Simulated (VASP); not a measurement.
# TaRh3 (Pm-3m) in VASP: a series of runs

TaRh3 is run at these levels: r2SCAN; tasks: single point.

Everything below comes from runs of VASP 6.6.1. Logs are shortened: lines on timing, memory, paths and dates and some standing lists are left out, and cuts for length are marked.

## Step 1: The cell of the first run

Symmetry: Pm-3m, No. 221, cubic system. Conventional cell: a = 3.815 Å, b = 3.815 Å, c = 3.815 Å, α = 90.00°, β = 90.00°, γ = 90.00°. Ta (site symmetry m-3m) has 12 Rh at 2.70 Å within 3.6 Å. Within 3.6 Å of Rh (site symmetry 4/mmm) lie 4 Ta at 2.70 Å and 8 Rh at 2.70 Å.

## Step 2: Single point, r2SCAN

POSCAR reads:

```
TaRh3
1.0
    3.8147282935      0.0000000000      0.0000000000
    0.0000000000      3.8147282935      0.0000000000
    0.0000000000      0.0000000000      3.8147282935
Ta Rh
1 3
Direct
    0.0000000000      0.0000000000      0.0000000000
    0.0000000000      0.5000000000      0.5000000000
    0.5000000000      0.0000000000      0.5000000000
    0.5000000000      0.5000000000      0.0000000000
```

INCAR.step1 reads:

```
SYSTEM = TaRh3
PREC = Accurate
ENCUT = 520
ISMEAR = 0
SIGMA = 0.1
LREAL = .False.
LASPH = .True.
NELM = 100
NBANDS = 36
GGA = PE
ALGO = Normal
EDIFF = 1E-4
LWAVE = .True.
LCHARG = .False.
```

INCAR.step2 reads:

```
SYSTEM = TaRh3
PREC = Accurate
ENCUT = 520
EDIFF = 1E-6
ISMEAR = 0
SIGMA = 0.1
LREAL = .False.
LASPH = .True.
NELM = 100
ALGO = Normal
ISIF = 2
LWAVE = .False.
LCHARG = .False.
METAGGA = R2SCAN
LMIXTAU = .True.
NBANDS = 36
ISTART = 1
```

KPOINTS reads:

```
regular mesh
0
Gamma
  12 12 12
  0 0 0
```

Potentials or basis: VASP PAW PBE potentials, release 64 (Ta_pv, Rh_pv).

The run is started by

```bash
cat potpaw_PBE.64/Ta_pv/POTCAR potpaw_PBE.64/Rh_pv/POTCAR > POTCAR
cp INCAR.step1 INCAR
mpirun -np 1 vasp_std > vasp.out
cp INCAR.step2 INCAR
mpirun -np 1 vasp_std > vasp.out
```

OUTCAR:

```text
SYSTEM = TaRh3
   PREC = Accurate
   ENCUT = 520
   EDIFF = 1E-6
   ISMEAR = 0
   LREAL = .False.
   LASPH = .True.
   NELM = 100
   ISIF = 2
   METAGGA = R2SCAN
   ISTART = 1

 ion  position               nearest neighbor table
   1  0.000  0.000  0.000-   2 2.70   3 2.70   4 2.70   2 2.70   3 2.70   2 2.70   4 2.70   2 2.70
                             3 2.70   4 2.70   3 2.70   4 2.70
   2  0.000  0.500  0.500-   1 2.70   3 2.70   4 2.70   1 2.70   4 2.70   1 2.70   3 2.70   1 2.70
                             3 2.70   4 2.70   4 2.70   3 2.70
   3  0.500  0.000  0.500-   1 2.70   2 2.70   4 2.70   1 2.70   4 2.70   2 2.70   4 2.70   4 2.70
                             1 2.70   2 2.70   1 2.70   2 2.70
   4  0.500  0.500  0.000-   1 2.70   2 2.70   3 2.70   2 2.70   3 2.70   1 2.70   3 2.70   3 2.70
                             1 2.70   2 2.70   2 2.70   1 2.70

  LATTYP: Found a simple cubic cell.
 ALAT       =     3.8147282935

  Lattice vectors:

 A1 = (   3.8147282935,   0.0000000000,   0.0000000000)
 A2 = (   0.0000000000,   3.8147282935,   0.0000000000)
 A3 = (   0.0000000000,   0.0000000000,   3.8147282935)

Analysis of symmetry for initial positions (statically):
=====================================================================
 Subroutine PRICEL returns:
 Original cell was already a primitive cell.

 Routine SETGRP: Setting up the symmetry group for a
 simple cubic supercell.

 Subroutine GETGRP returns: Found 48 space group operations
 (whereof 48 operations were pure point group operations)
 out of a pool of 48 trial point group operations.

The static configuration has the point symmetry O_h .

Analysis of symmetry for dynamics (positions and initial velocities):
=====================================================================
 Subroutine PRICEL returns:
 Original cell was already a primitive cell.

 Routine SETGRP: Setting up the symmetry group for a
 simple cubic supercell.

 Subroutine GETGRP returns: Found 48 space group operations
 (whereof 48 operations were pure point group operations)
 out of a pool of 48 trial point group operations.

The dynamic configuration has the point symmetry O_h .

 Subroutine INISYM returns: Found 48 space group operations
 (whereof 48 operations are pure point group operations),
 and found     1 'primitive' translations

----------------------------------------------------------------------------------------

                                     Primitive cell

  volume of cell :      55.5125

  direct lattice vectors                    reciprocal lattice vectors
     3.814728293  0.000000000  0.000000000     0.262141868  0.000000000  0.000000000
     0.000000000  3.814728293  0.000000000     0.000000000  0.262141868  0.000000000
     0.000000000  0.000000000  3.814728293     0.000000000  0.000000000  0.262141868

  length of vectors
     3.814728293  3.814728293  3.814728293     0.262141868  0.262141868  0.262141868

  position of ions in fractional coordinates (direct lattice)
     0.000000000  0.000000000  0.000000000
     0.000000000  0.500000000  0.500000000
     0.500000000  0.000000000  0.500000000
     0.500000000  0.500000000  0.000000000

  ion indices of the primitive-cell ions
   primitive index   ion index
                 1           1
                 2           2
                 3           3
                 4           4

----------------------------------------------------------------------------------------

 KPOINTS: regular mesh

Automatic generation of k-mesh.
 Grid dimensions read from file:
 generate k-points for:   12   12   12

 Generating k-lattice:

  Cartesian coordinates                     Fractional coordinates (reciprocal lattice)
     0.021845156  0.000000000  0.000000000     0.083333333  0.000000000  0.000000000
     0.000000000  0.021845156  0.000000000     0.000000000  0.083333333  0.000000000
     0.000000000  0.000000000  0.021845156     0.000000000  0.000000000  0.083333333

  Length of vectors
     0.021845156  0.021845156  0.021845156

  Shift w.r.t. Gamma in fractional coordinates (k-lattice)
     0.000000000  0.000000000  0.000000000

 Subroutine IBZKPT returns following result:
 ===========================================

 Found     84 irreducible k-points:

 Following reciprocal coordinates:
            Coordinates               Weight
  0.000000  0.000000  0.000000      1.000000
  0.083333  0.000000  0.000000      6.000000
  0.166667  0.000000  0.000000      6.000000
  0.250000  0.000000  0.000000      6.000000
  0.333333  0.000000  0.000000      6.000000
  0.416667  0.000000  0.000000      6.000000
[... 16 lines left out ...]
  0.333333  0.333333  0.000000     12.000000
  0.416667  0.333333  0.000000     24.000000
 [... further k-points ...]
   k-points           NKPTS =     84   k-points in BZ     NKDIM =     84   number of bands    NBANDS=     36
   number of dos      NEDOS =    301   number of ions     NIONS =      4
   total plane-waves  NPLWV =  21952
   dimension x,y,z NGX =    28 NGY =   28 NGZ =   28
   dimension x,y,z NGXF=    56 NGYF=   56 NGZF=   56
   ions per type =               1   3
   NGX,Y,Z   is equivalent  to a cutoff of  12.20, 12.20, 12.20 a.u.
   NGXF,Y,Z  is equivalent  to a cutoff of  24.40, 24.40, 24.40 a.u.
 SYSTEM =  TaRh3
   PREC   = accura    normal or accurate (medium, high low for compatibility)
   ISTART =      1    job   : 0-new  1-cont  2-samecut
   ICHARG =      0    charge: 1-file 2-atom 10-const
   ISPIN  =      1    spin polarized calculation?
   LNONCOLLINEAR =      F non collinear calculations
   LSORBIT =      F    spin-orbit coupling
   LASPH  =      T    aspherical Exc in radial PAW
   ENCUT  =  520.0 eV  38.22 Ry    6.18 a.u.   7.09  7.09  7.09*2*pi/ulx,y,z
   NELM   =    100;   NELMIN=  2; NELMDL=  0     # of ELM steps
   EDIFF  = 0.1E-05   stopping-criterion for ELM
   LREAL  =      F    real-space projection
   EDIFFG = 0.1E-04   stopping-criterion for IOM
   NSW    =      0    number of steps for IOM
   IBRION =     -1    ionic relax: 0-MD 1-quasi-New 2-CG
   NFREE  =      0    steps in history (QN), initial steepest desc. (CG)
   ISIF   =      2    stress and relaxation
   ISYM   =      2    0-nonsym 1-usesym 2-fastsym
   POTIM  = 0.5000    time-step for ionic-motion
   TEBEG  =    0.0;   TEEND  =   0.0 temperature during run
   PSTRESS=    0.0 pullay stress
   NELECT =      56.0000    total number of electrons
   NUPDOWN=      -1.0000    fix difference up-down
   EMIN   =  10.00;   EMAX   =-10.00  energy-range for DOS
   EFERMI =   0.00;   METHOD = LEGACY
   ISMEAR =     0;   SIGMA  =   0.10  broadening in eV -4-tet -1-fermi 0-gaus
   EFERMI_NEDOS =   21; number of points for ismear=-14 and -15
   IALGO  =     38    algorithm
   IMIX   =      4    mixing-type and parameters
     AMIX     =   0.40;   BMIX     =  1.00
     AMIX_MAG =   1.60;   BMIX_MAG =  1.00
  volume/ion in A,a.u.               =      13.88        93.65
  Fermi-wavevector in a.u.,A,eV,Ry     =   1.641877  3.102697 36.678033  2.695759
  Thomas-Fermi vector in A             =   2.732274
   LORBIT       =      0    0 simple, 1 ext, 2 COOP (PROOUT), +10 PAW based schemes
   METAGGA = R2SCAN    functional components
   LHFCALC =     F    Hartree Fock is set to
   AEXX    =    0.0000 exact exchange contribution
   IVDW    =     0    specifies the selected vdW correction
   LEPSILON=     F    determine dielectric tensor
   LRPA    =     F    only Hartree local field effects (RPA)
 non-spin polarized calculation
 Gauss-broadening in eV      SIGMA  =   0.10
  energy-cutoff  :      520.00
  volume of cell :       55.51
 maximum number of plane-waves:      1518
   NGX = 15   NGY = 15   NGZ = 15

 number of electron      56.0000051 magnetization

 Free energy of the ion-electron system (eV)
  ---------------------------------------------------
  ext. energy  EPLUGINS =         0.00000000
  ---------------------------------------------------
  free energy    TOTEN  =      -123.46952698 eV

  energy without entropy =     -123.45968696  energy(sigma->0) =     -123.46460697

 E-fermi :  10.9420     XC(G=0): -15.2638

 val. band max:       10.9258926055   @ k =   0.1667   0.0000   0.0000
 cond. band min:      10.9506995300   @ k =   0.4167   0.2500   0.0833
 fundamental gap:      0.0248069245
 Fermi energy:        10.9419883529

 k-point     1 :       0.0000    0.0000    0.0000
  band No.  band energies     occupation
      1     -37.3749      2.00000
      2     -37.3749      2.00000
      3     -37.3749      2.00000
      4     -37.0882      2.00000
      5     -37.0882      2.00000
      6     -37.0882      2.00000
[... 28 lines left out ...]
     35      15.7920      0.00000
     36      15.7920      0.00000

 k-point     2 :       0.0833    0.0000    0.0000
  band No.  band energies     occupation
      1     -37.3696      2.00000
      2     -37.3696      2.00000
      3     -37.3667      2.00000
      4     -37.0898      2.00000
      5     -37.0898      2.00000
      6     -37.0888      2.00000
[... 28 lines left out ...]
     35      16.2575      0.00000
     36      16.2575      0.00000

 k-point     3 :       0.1667    0.0000    0.0000
  band No.  band energies     occupation
      1     -37.3543      2.00000
      2     -37.3543      2.00000
      3     -37.3427      2.00000
      4     -37.0949      2.00000
      5     -37.0949      2.00000
      6     -37.0906      2.00000
[... 28 lines left out ...]
     35      17.2399      0.00000
     36      17.2399      0.00000
[... 742 lines left out ...]
 k-point    23 :       0.3333    0.3333    0.0000
  band No.  band energies     occupation
      1     -37.3403      2.00000
      2     -37.2308      2.00000
      3     -37.2278      2.00000
      4     -37.1803      2.00000
      5     -37.1229      2.00000
      6     -37.0700      2.00000
[... 28 lines left out ...]
     35      17.0016      0.00000
     36      19.0535      0.00000

 k-point    24 :       0.4167    0.3333    0.0000
  band No.  band energies     occupation
      1     -37.3400      2.00000
      2     -37.2483      2.00000
      3     -37.1990      2.00000
      4     -37.1615      2.00000
      5     -37.1299      2.00000
      6     -37.1006      2.00000
[... 28 lines left out ...]
     35      17.1405      0.00000
     36      18.5205      0.00000

 [... further k-points ...]

------------------------ aborting loop because EDIFF is reached ----------------------------------------

  FORCE on cell =-STRESS in cart. coord.  units (eV):
  Direction    XX          YY          ZZ          XY          YZ          ZX
  --------------------------------------------------------------------------------------
  -------------------------------------------------------------------------------------
  Total        4.6792532      4.6792532      4.6792532     -0.0000000      0.0000000     -0.0000000
  in kB      135.0505326    135.0505326    135.0505326     -0.0000000      0.0000000     -0.0000000
  external PRESSURE =     135.0505326 kB  Pullay stress =       0.0000000 kB

 VOLUME and BASIS-vectors are now :
 -----------------------------------------------------------------------------
  energy-cutoff  :      520.00
  volume of cell :       55.51
      direct lattice vectors                 reciprocal lattice vectors
     3.814728293  0.000000000  0.000000000     0.262141868  0.000000000  0.000000000
     0.000000000  3.814728293  0.000000000     0.000000000  0.262141868  0.000000000
     0.000000000  0.000000000  3.814728293     0.000000000  0.000000000  0.262141868

 POSITION                                       TOTAL-FORCE (eV/Angst)
 -----------------------------------------------------------------------------------
      0.00000      0.00000      0.00000         0.000000      0.000000      0.000000
      0.00000      1.90736      1.90736         0.000000      0.000000      0.000000
      1.90736      0.00000      1.90736         0.000000      0.000000      0.000000
      1.90736      1.90736      0.00000         0.000000      0.000000      0.000000
 -----------------------------------------------------------------------------------
    total drift:                                0.000000      0.000000      0.000000

  FREE ENERGIE OF THE ION-ELECTRON SYSTEM (eV)
  ---------------------------------------------------
  free  energy   TOTEN  =      -123.4695269778 eV

  energy  without entropy=     -123.4596869646  energy(sigma->0) =     -123.46460697
```

It took 6.2 min on 1 thread of Intel Xeon Platinum 8375C at 2.90GHz (Ice Lake), shared host; peak memory 0.26 GiB.

What came out:

| Property | Result |
| --- | --- |
| Free energy | -123.4695 eV |
| Pressure | 13.5 GPa |
| Band gap on the k mesh | zero (bands 28 and 29 overlap by 2.17 eV) |

Levels at points of the mesh, in eV from the Fermi level:
```
           k point  band 25  band 26  band 27  band 28  band 29  band 30  band 31  band 32
(0.00, 0.00, 0.00)     0.48     1.10     1.10     1.10     3.45     3.45     3.56     3.56
(0.50, 0.00, 0.00)    -1.59    -1.59    -1.47    -0.33     0.79     0.79     1.10     1.86
(0.50, 0.50, 0.00)    -2.14    -2.02    -2.02    -1.41    -1.07     1.49     1.49     1.91
(0.50, 0.50, 0.50)     0.60     0.60     0.60     0.83     0.85     0.85     0.85     3.03
```

Caveat: the cell stands under pressure; the PAW data sets were made with another functional, which shifts forces and pressure a little; spin-orbit coupling is left out, which moves the levels of the heavy elements.

## Step 3: Single point, r2SCAN

This run uses another cell than the first one, of 14.22 Å³/atom.

POSCAR reads:

```
TaRh3
1.0
    3.8462288817      0.0000000000      0.0000000000
    0.0000000000      3.8462288817      0.0000000000
    0.0000000000      0.0000000000      3.8462288817
Ta Rh
1 3
Direct
    0.0000000000      0.0000000000      0.0000000000
    0.0000000000      0.5000000000      0.5000000000
    0.5000000000      0.0000000000      0.5000000000
    0.5000000000      0.5000000000      0.0000000000
```

INCAR.step1 reads:

```
SYSTEM = TaRh3
  PREC = Accurate
  ENCUT = 520
  ISMEAR = 0
  SIGMA = 0.1
  LREAL = .False.
  LASPH = .True.
  NELM = 100
  NBANDS = 36
  GGA = PE
  ALGO = Normal
  EDIFF = 1E-4
  LWAVE = .True.
  LCHARG = .False.
```

INCAR.step2 reads:

```
SYSTEM = TaRh3
  PREC = Accurate
  ENCUT = 520
  EDIFF = 1E-6
  ISMEAR = 0
  SIGMA = 0.1
  LREAL = .False.
  LASPH = .True.
  NELM = 100
  ALGO = Normal
  ISIF = 2
  LWAVE = .False.
  LCHARG = .False.
  METAGGA = R2SCAN
  LMIXTAU = .True.
  NBANDS = 36
  ISTART = 1
```

KPOINTS reads:

```
Automatic mesh
0
Gamma
  12 12 12
  0 0 0
```

Potentials or basis: VASP PAW PBE potentials, release 64 (Ta_pv, Rh_pv).

The run is started by

```bash
cat potpaw_PBE.64/Ta_pv/POTCAR potpaw_PBE.64/Rh_pv/POTCAR > POTCAR
cp INCAR.step1 INCAR
mpirun -np 1 vasp_std > vasp.out
cp INCAR.step2 INCAR
mpirun -np 1 vasp_std > vasp.out
```

Wall time 8 min (1 thread of Intel Xeon Platinum 8375C at 2.90GHz (Ice Lake), shared host); peak memory 0.27 GiB.

Results (log left out):

- Free energy: -123.5512 eV
- Pressure: 5.4 GPa
- Band gap on the k mesh: zero (bands 28 and 29 overlap by 2.08 eV)

Levels at points of the mesh, in eV from the Fermi level:
| k point | band 24 | band 25 | band 26 | band 27 | band 28 | band 29 | band 30 | band 31 | band 32 | band 33 |
| --- | --- | --- | --- | --- | --- | --- | --- | --- | --- | --- |
| (0.00, 0.00, 0.00) | -0.65 | 0.45 | 1.05 | 1.05 | 1.05 | 3.34 | 3.34 | 3.47 | 3.47 | 3.47 |
| (0.50, 0.00, 0.00) | -1.64 | -1.53 | -1.53 | -1.41 | -0.32 | 0.79 | 0.79 | 1.06 | 1.83 | 2.24 |
| (0.50, 0.50, 0.00) | -2.48 | -2.06 | -1.94 | -1.94 | -1.36 | -1.02 | 1.46 | 1.46 | 1.89 | 3.16 |
| (0.50, 0.50, 0.50) | -2.42 | 0.58 | 0.58 | 0.58 | 0.81 | 0.81 | 0.81 | 0.85 | 2.93 | 2.93 |

Caveat: the cell stands under pressure; the PAW data sets were made with another functional, which shifts forces and pressure a little; spin-orbit coupling is left out, which moves the levels of the heavy elements.

## Step 4: Single point, r2SCAN

This run uses another cell than the first one, of 14.37 Å³/atom.

POSCAR reads:

```
TaRh3
1.0
    3.8594595609      0.0000000000      0.0000000000
    0.0000000000      3.8594595609      0.0000000000
    0.0000000000      0.0000000000      3.8594595609
Ta Rh
1 3
Direct
    0.0000000000      0.0000000000      0.0000000000
    0.0000000000      0.5000000000      0.5000000000
    0.5000000000      0.0000000000      0.5000000000
    0.5000000000      0.5000000000      0.0000000000
```

INCAR.step1 reads:

```
SYSTEM = TaRh3
PREC     = Accurate       ! precision mode
ENCUT    = 520            ! plane-wave cutoff, eV
ISMEAR   = 0              ! smearing method
SIGMA    = 0.1            ! smearing width, eV
LREAL    = .FALSE.        ! projectors in reciprocal space
LASPH    = .TRUE.         ! aspherical terms in the spheres
NELM     = 80             ! most SCF steps
NBANDS   = 36             ! bands
GGA      = PE             ! functional
ALGO     = Normal         ! electronic algorithm
EDIFF    = 1E-4           ! SCF threshold, eV
LWAVE    = .TRUE.         ! write WAVECAR
LCHARG   = .FALSE.        ! write CHGCAR
```

INCAR.step2 reads:

```
SYSTEM = TaRh3
PREC     = Accurate       ! precision mode
ENCUT    = 520            ! plane-wave cutoff, eV
EDIFF    = 1E-7           ! SCF threshold, eV
ISMEAR   = 0              ! smearing method
SIGMA    = 0.1            ! smearing width, eV
LREAL    = .FALSE.        ! projectors in reciprocal space
LASPH    = .TRUE.         ! aspherical terms in the spheres
NELM     = 80             ! most SCF steps
ALGO     = Normal         ! electronic algorithm
ISIF     = 2              ! what is computed and relaxed
LWAVE    = .FALSE.        ! write WAVECAR
LCHARG   = .FALSE.        ! write CHGCAR
METAGGA  = R2SCAN         ! meta-GGA
LMIXTAU  = .TRUE.       
NBANDS   = 36             ! bands
ISTART   = 1
```

KPOINTS reads:

```
Automatic mesh
0
G
  12 12 12
  0 0 0
```

The run is started by

```bash
cat potpaw_PBE.64/Ta_pv/POTCAR potpaw_PBE.64/Rh_pv/POTCAR > POTCAR
cp INCAR.step1 INCAR
mpirun -np 1 vasp_std > vasp.out
cp INCAR.step2 INCAR
mpirun -np 1 vasp_std > vasp.out
```

Wall time 7.1 min (1 thread of Intel Xeon Platinum 8375C at 2.90GHz (Ice Lake), shared host); peak memory 0.27 GiB.

It converged, with:

```yaml
Free_energy: -123.5655 eV
Pressure: 2.3 GPa
Band_gap_on_the_k_mesh: zero (bands 28 and 29 overlap by 2.04 eV)
```

Levels at points of the mesh, in eV from the Fermi level:
| k point | band 24 | band 25 | band 26 | band 27 | band 28 | band 29 | band 30 | band 31 | band 32 | band 33 |
| --- | --- | --- | --- | --- | --- | --- | --- | --- | --- | --- |
| (0.00, 0.00, 0.00) | -0.64 | 0.44 | 1.04 | 1.04 | 1.04 | 3.30 | 3.30 | 3.44 | 3.44 | 3.44 |
| (0.50, 0.00, 0.00) | -1.61 | -1.51 | -1.51 | -1.39 | -0.32 | 0.78 | 0.78 | 1.04 | 1.82 | 2.21 |
| (0.50, 0.50, 0.00) | -2.44 | -2.02 | -1.91 | -1.91 | -1.34 | -1.01 | 1.45 | 1.45 | 1.88 | 3.12 |
| (0.50, 0.50, 0.50) | -2.38 | 0.57 | 0.57 | 0.57 | 0.80 | 0.80 | 0.80 | 0.86 | 2.89 | 2.89 |

Caveat: the PAW data sets were made with another functional, which shifts forces and pressure a little; spin-orbit coupling is left out, which moves the levels of the heavy elements.

## Step 5: The runs side by side

| cell | gap on the mesh (eV) | pressure (GPa) |
| --- | --- | --- |
| a = 3.815 Å, 4 atoms | none | 13.5 |
| a = 3.846 Å, 4 atoms | none | 5.4 |
| a = 3.859 Å, 4 atoms | none | 2.3 |

Alike in all rows: task single point; level r2SCAN; potentials or basis VASP PAW PBE potentials, release 64 (Ta_pv, Rh_pv); no spin polarisation; k mesh 12 × 12 × 12; cutoff (eV) 520; smearing gaussian 0.1 eV.

Caveats: the PAW data sets were made with another functional, which shifts forces and pressure a little; spin-orbit coupling is left out, which moves the levels of the heavy elements; the cell stands under pressure (at least some runs).

Total energies depend on the potentials used, so only differences within one code and one set of settings carry meaning.

The gap in the log of VASP goes by the Fermi energy; the results here count the filled bands.